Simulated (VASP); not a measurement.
# TaRu (Pm-3m) in VASP: further runs

Runs on TaRu. Level: r2SCAN. Tasks: single point.

Program: VASP 6.6.1. These are calculated values, not measurements. Logs are shortened: lines on timing, memory, paths and dates and some standing lists are left out, and cuts for length are marked.

## 1. The cell of the first run

Symmetry: Pm-3m, No. 221, cubic system. The conventional cell has a = 3.155 Å, b = 3.155 Å, c = 3.155 Å, α = 90.00°, β = 90.00°, γ = 90.00°. Ta (site symmetry m-3m) has 8 Ru at 2.73 Å and 6 Ta at 3.15 Å within 3.6 Å. Within 3.6 Å of Ru (site symmetry m-3m) lie 8 Ta at 2.73 Å and 6 Ru at 3.15 Å.

## 2. Single point, r2SCAN

Contents of POSCAR:

```
TaRu
1.0
    3.1548630363      0.0000000000      0.0000000000
    0.0000000000      3.1548630363      0.0000000000
    0.0000000000      0.0000000000      3.1548630363
Ta Ru
1 1
Direct
    0.5000000000      0.5000000000      0.5000000000
    0.0000000000      0.0000000000      0.0000000000
```

Contents of INCAR.step1:

```
PREC = Accurate
ENCUT = 660
ISMEAR = 0
SIGMA = 0.1
LREAL = F
LASPH = T
NELM = 120
NBANDS = 22
GGA = PE
ALGO = Normal
EDIFF = 1E-5
LWAVE = T
LCHARG = F
GGA_COMPAT = F
```

Contents of INCAR.step2:

```
PREC = Accurate
ENCUT = 660
EDIFF = 1E-6
ISMEAR = 0
SIGMA = 0.1
LREAL = F
LASPH = T
NELM = 120
ALGO = Normal
ISIF = 2
LWAVE = F
LCHARG = F
METAGGA = R2SCAN
LMIXTAU = T
NBANDS = 22
ISTART = 1
GGA_COMPAT = F
```

Contents of KPOINTS:

```
Automatic mesh
0
Gamma
  14 14 14
```

Potentials or basis: VASP PAW PBE potentials, release 64 (Ta_sv_GW, Ru_sv).

Started as:

```console
> cat potpaw_PBE.64/Ta_sv_GW/POTCAR potpaw_PBE.64/Ru_sv/POTCAR > POTCAR
> cp INCAR.step1 INCAR
> mpirun -np 1 vasp_std > vasp.out
> cp INCAR.step2 INCAR
> mpirun -np 1 vasp_std > vasp.out
```

OUTCAR:

```text
PREC = Accurate
   ENCUT = 660
   EDIFF = 1E-6
   ISMEAR = 0
   LREAL = F
   LASPH = T
   NELM = 120
   ISIF = 2
   METAGGA = R2SCAN
   ISTART = 1

 ion  position               nearest neighbor table
   1  0.500  0.500  0.500-   2 2.73   2 2.73   2 2.73   2 2.73   2 2.73   2 2.73   2 2.73   2 2.73

   2  0.000  0.000  0.000-   1 2.73   1 2.73   1 2.73   1 2.73   1 2.73   1 2.73   1 2.73   1 2.73

  LATTYP: Found a simple cubic cell.
 ALAT       =     3.1548630363

  Lattice vectors:

 A1 = (   3.1548630363,   0.0000000000,   0.0000000000)
 A2 = (   0.0000000000,   3.1548630363,   0.0000000000)
 A3 = (   0.0000000000,   0.0000000000,   3.1548630363)

Analysis of symmetry for initial positions (statically):
=====================================================================
 Subroutine PRICEL returns:
 Original cell was already a primitive cell.

 Routine SETGRP: Setting up the symmetry group for a
 simple cubic supercell.

 Subroutine GETGRP returns: Found 48 space group operations
 (whereof 48 operations were pure point group operations)
 out of a pool of 48 trial point group operations.

The static configuration has the point symmetry O_h .

Analysis of symmetry for dynamics (positions and initial velocities):
=====================================================================
 Subroutine PRICEL returns:
 Original cell was already a primitive cell.

 Routine SETGRP: Setting up the symmetry group for a
 simple cubic supercell.

 Subroutine GETGRP returns: Found 48 space group operations
 (whereof 48 operations were pure point group operations)
 out of a pool of 48 trial point group operations.

The dynamic configuration has the point symmetry O_h .

 Subroutine INISYM returns: Found 48 space group operations
 (whereof 48 operations are pure point group operations),
 and found     1 'primitive' translations

----------------------------------------------------------------------------------------

                                     Primitive cell

  volume of cell :      31.4009

  direct lattice vectors                    reciprocal lattice vectors
     3.154863036  0.000000000  0.000000000     0.316970971  0.000000000  0.000000000
     0.000000000  3.154863036  0.000000000     0.000000000  0.316970971  0.000000000
     0.000000000  0.000000000  3.154863036     0.000000000  0.000000000  0.316970971

  length of vectors
     3.154863036  3.154863036  3.154863036     0.316970971  0.316970971  0.316970971

  position of ions in fractional coordinates (direct lattice)
[... 77 lines left out ...]
   ENCUT  =  660.0 eV  48.51 Ry    6.96 a.u.   6.61  6.61  6.61*2*pi/ulx,y,z
   NELM   =    120;   NELMIN=  2; NELMDL=  0     # of ELM steps
   EDIFF  = 0.1E-05   stopping-criterion for ELM
   LREAL  =      F    real-space projection
   EDIFFG = 0.1E-04   stopping-criterion for IOM
   NSW    =      0    number of steps for IOM
   IBRION =     -1    ionic relax: 0-MD 1-quasi-New 2-CG
   NFREE  =      0    steps in history (QN), initial steepest desc. (CG)
   ISIF   =      2    stress and relaxation
   ISYM   =      2    0-nonsym 1-usesym 2-fastsym
   POTIM  = 0.5000    time-step for ionic-motion
   TEBEG  =    0.0;   TEEND  =   0.0 temperature during run
   PSTRESS=    0.0 pullay stress
   NELECT =      29.0000    total number of electrons
   NUPDOWN=      -1.0000    fix difference up-down
   EMIN   =  10.00;   EMAX   =-10.00  energy-range for DOS
   EFERMI =   0.00;   METHOD = LEGACY
   ISMEAR =     0;   SIGMA  =   0.10  broadening in eV -4-tet -1-fermi 0-gaus
   EFERMI_NEDOS =   21; number of points for ismear=-14 and -15
   IALGO  =     38    algorithm
   IMIX   =      4    mixing-type and parameters
     AMIX     =   0.40;   BMIX     =  1.00
     AMIX_MAG =   1.60;   BMIX_MAG =  1.00
  volume/ion in A,a.u.               =      15.70       105.95
  Fermi-wavevector in a.u.,A,eV,Ry     =   1.594264  3.012723 34.581637  2.541679
  Thomas-Fermi vector in A             =   2.692366
   LORBIT       =      0    0 simple, 1 ext, 2 COOP (PROOUT), +10 PAW based schemes
   METAGGA = R2SCAN    functional components
   LHFCALC =     F    Hartree Fock is set to
   AEXX    =    0.0000 exact exchange contribution
   IVDW    =     0    specifies the selected vdW correction
   LEPSILON=     F    determine dielectric tensor
   LRPA    =     F    only Hartree local field effects (RPA)
 non-spin polarized calculation
 Gauss-broadening in eV      SIGMA  =   0.10
  energy-cutoff  :      660.00
  volume of cell :       31.40
 maximum number of plane-waves:      1231
 NGX is ok and might be reduce to    28
   NGX = 13   NGY = 13   NGZ = 13

 number of electron      29.0000005 magnetization

 Free energy of the ion-electron system (eV)
  ---------------------------------------------------
  ext. energy  EPLUGINS =         0.00000000
  ---------------------------------------------------
  free energy    TOTEN  =       -77.19688426 eV

  energy without entropy =      -77.18000128  energy(sigma->0) =      -77.18844277

 E-fermi :  13.5741     XC(G=0): -14.7906

 val. band max:       13.5716491852   @ k =   0.2143   0.0714   0.0000
 cond. band min:      13.5773693634   @ k =   0.5000   0.4286   0.0000
 fundamental gap:      0.0057201782
 Fermi energy:        13.5740623909

 k-point     1 :       0.0000    0.0000    0.0000
  band No.  band energies     occupation
      1     -61.9501      2.00000
      2     -57.2462      2.00000
      3     -31.1538      2.00000
      4     -31.1538      2.00000
      5     -31.1538      2.00000
      6     -22.7929      2.00000
[... 589 lines left out ...]
     21      24.9354      0.00000
     22      28.3757      0.00000

 [... further k-points ...]

------------------------ aborting loop because EDIFF is reached ----------------------------------------

  FORCE on cell =-STRESS in cart. coord.  units (eV):
  Direction    XX          YY          ZZ          XY          YZ          ZX
  --------------------------------------------------------------------------------------
  -------------------------------------------------------------------------------------
  Total       -0.0612317     -0.0612317     -0.0612317     -0.0000000     -0.0000000      0.0000000
  in kB       -3.1242456     -3.1242456     -3.1242456     -0.0000000     -0.0000000      0.0000000
  external PRESSURE =      -3.1242456 kB  Pullay stress =       0.0000000 kB

 VOLUME and BASIS-vectors are now :
 -----------------------------------------------------------------------------
  energy-cutoff  :      660.00
  volume of cell :       31.40
      direct lattice vectors                 reciprocal lattice vectors
     3.154863036  0.000000000  0.000000000     0.316970971  0.000000000  0.000000000
     0.000000000  3.154863036  0.000000000     0.000000000  0.316970971  0.000000000
     0.000000000  0.000000000  3.154863036     0.000000000  0.000000000  0.316970971

 POSITION                                       TOTAL-FORCE (eV/Angst)
 -----------------------------------------------------------------------------------
      1.57743      1.57743      1.57743         0.000000      0.000000      0.000000
      0.00000      0.00000      0.00000         0.000000      0.000000      0.000000
 -----------------------------------------------------------------------------------
    total drift:                               -0.000000      0.000000      0.000000

  FREE ENERGIE OF THE ION-ELECTRON SYSTEM (eV)
  ---------------------------------------------------
  free  energy   TOTEN  =       -77.1968842606 eV

  energy  without entropy=      -77.1800012827  energy(sigma->0) =      -77.18844277
```

OUTCAR.step1:

```text
PREC = Accurate
   ENCUT = 660
   ISMEAR = 0
   LREAL = F
   LASPH = T
[... 822 lines left out ...]
 -----------------------------------------------------------------------------------
      1.57743      1.57743      1.57743         0.000000      0.000000      0.000000
      0.00000      0.00000      0.00000         0.000000      0.000000      0.000000
 -----------------------------------------------------------------------------------
    total drift:                                0.000000      0.000000      0.000000

  FREE ENERGIE OF THE ION-ELECTRON SYSTEM (eV)
  ---------------------------------------------------
  free  energy   TOTEN  =       -24.1352803695 eV

  energy  without entropy=      -24.1182881320  energy(sigma->0) =      -24.12678425
```

It took 8.7 min on 1 thread of AMD EPYC 7R43 (Zen 3), shared host; peak memory 0.24 GiB.

What came out:

```yaml
Free_energy: -77.1969 eV
Pressure: -0.3 GPa
Band_gap_on_the_k_mesh: zero (an odd number of electrons rules out a gap without spin polarisation)
```

Caveat: the PAW data sets were made with another functional, which shifts forces and pressure a little; spin-orbit coupling is left out, which moves the levels of the heavy elements.

## 3. Single point, r2SCAN

POSCAR is that of step 2.

Contents of INCAR.step1:

```
PREC     = Accurate       # precision mode
ENCUT    = 660            # plane-wave cutoff, eV
ISMEAR   = 0              # smearing method
SIGMA    = 0.1            # smearing width, eV
LREAL    = False          # projectors in reciprocal space
LASPH    = True           # aspherical terms in the spheres
NELM     = 120            # most SCF steps
NBANDS   = 22             # bands
GGA      = PE             # functional
ALGO     = Normal         # electronic algorithm
EDIFF    = 1E-5           # SCF threshold, eV
LWAVE    = True           # write WAVECAR
LCHARG   = False          # write CHGCAR
GGA_COMPAT= False
```

Contents of INCAR.step2:

```
PREC     = Accurate       # precision mode
ENCUT    = 660            # plane-wave cutoff, eV
EDIFF    = 1E-6           # SCF threshold, eV
ISMEAR   = 0              # smearing method
SIGMA    = 0.1            # smearing width, eV
LREAL    = False          # projectors in reciprocal space
LASPH    = True           # aspherical terms in the spheres
NELM     = 120            # most SCF steps
ALGO     = Normal         # electronic algorithm
ISIF     = 2              # what is computed and relaxed
LWAVE    = False          # write WAVECAR
LCHARG   = True           # write CHGCAR
METAGGA  = R2SCAN         # meta-GGA
LMIXTAU  = True         
LELF     = True           # ELF
LVHAR    = True         
NBANDS   = 22             # bands
ISTART   = 1            
GGA_COMPAT= False
```

Contents of KPOINTS:

```
regular mesh
0
Gamma
  14 14 14
```

Potentials or basis: VASP PAW PBE potentials, release 64 (Ta_sv_GW, Ru_sv).

Started as:

```console
> cat potpaw_PBE.64/Ta_sv_GW/POTCAR potpaw_PBE.64/Ru_sv/POTCAR > POTCAR
> cp INCAR.step1 INCAR
> mpirun -np 1 vasp_std > vasp.out
> cp INCAR.step2 INCAR
> mpirun -np 1 vasp_std > vasp.out
```

Run time: 4.7 min. Hardware: 1 thread of Intel Xeon Platinum 8488C (Sapphire Rapids), shared host; peak memory 0.27 GiB.

The run converged. Its results:

* Free energy: -77.1969 eV
* Pressure: -0.3 GPa
* Band gap on the k mesh: zero (an odd number of electrons rules out a gap without spin polarisation)

Levels at points of the mesh, in eV from the Fermi level:
```tsv
k point	band 11	band 12	band 13	band 14	band 15	band 16	band 17	band 18
(0.00, 0.00, 0.00)	-6.40	-2.66	-2.66	-2.66	1.06	1.06	4.24	4.24
(0.50, 0.00, 0.00)	-4.21	-2.72	-2.72	-2.59	-1.66	-0.07	-0.07	0.85
(0.50, 0.50, 0.00)	-4.47	-4.47	-0.38	0.11	0.33	0.33	1.66	4.33
(0.50, 0.50, 0.50)	-4.22	-3.24	-3.24	-3.24	-0.29	-0.29	4.53	4.53
```

Caveat: the PAW data sets were made with another functional, which shifts forces and pressure a little; spin-orbit coupling is left out, which moves the levels of the heavy elements.
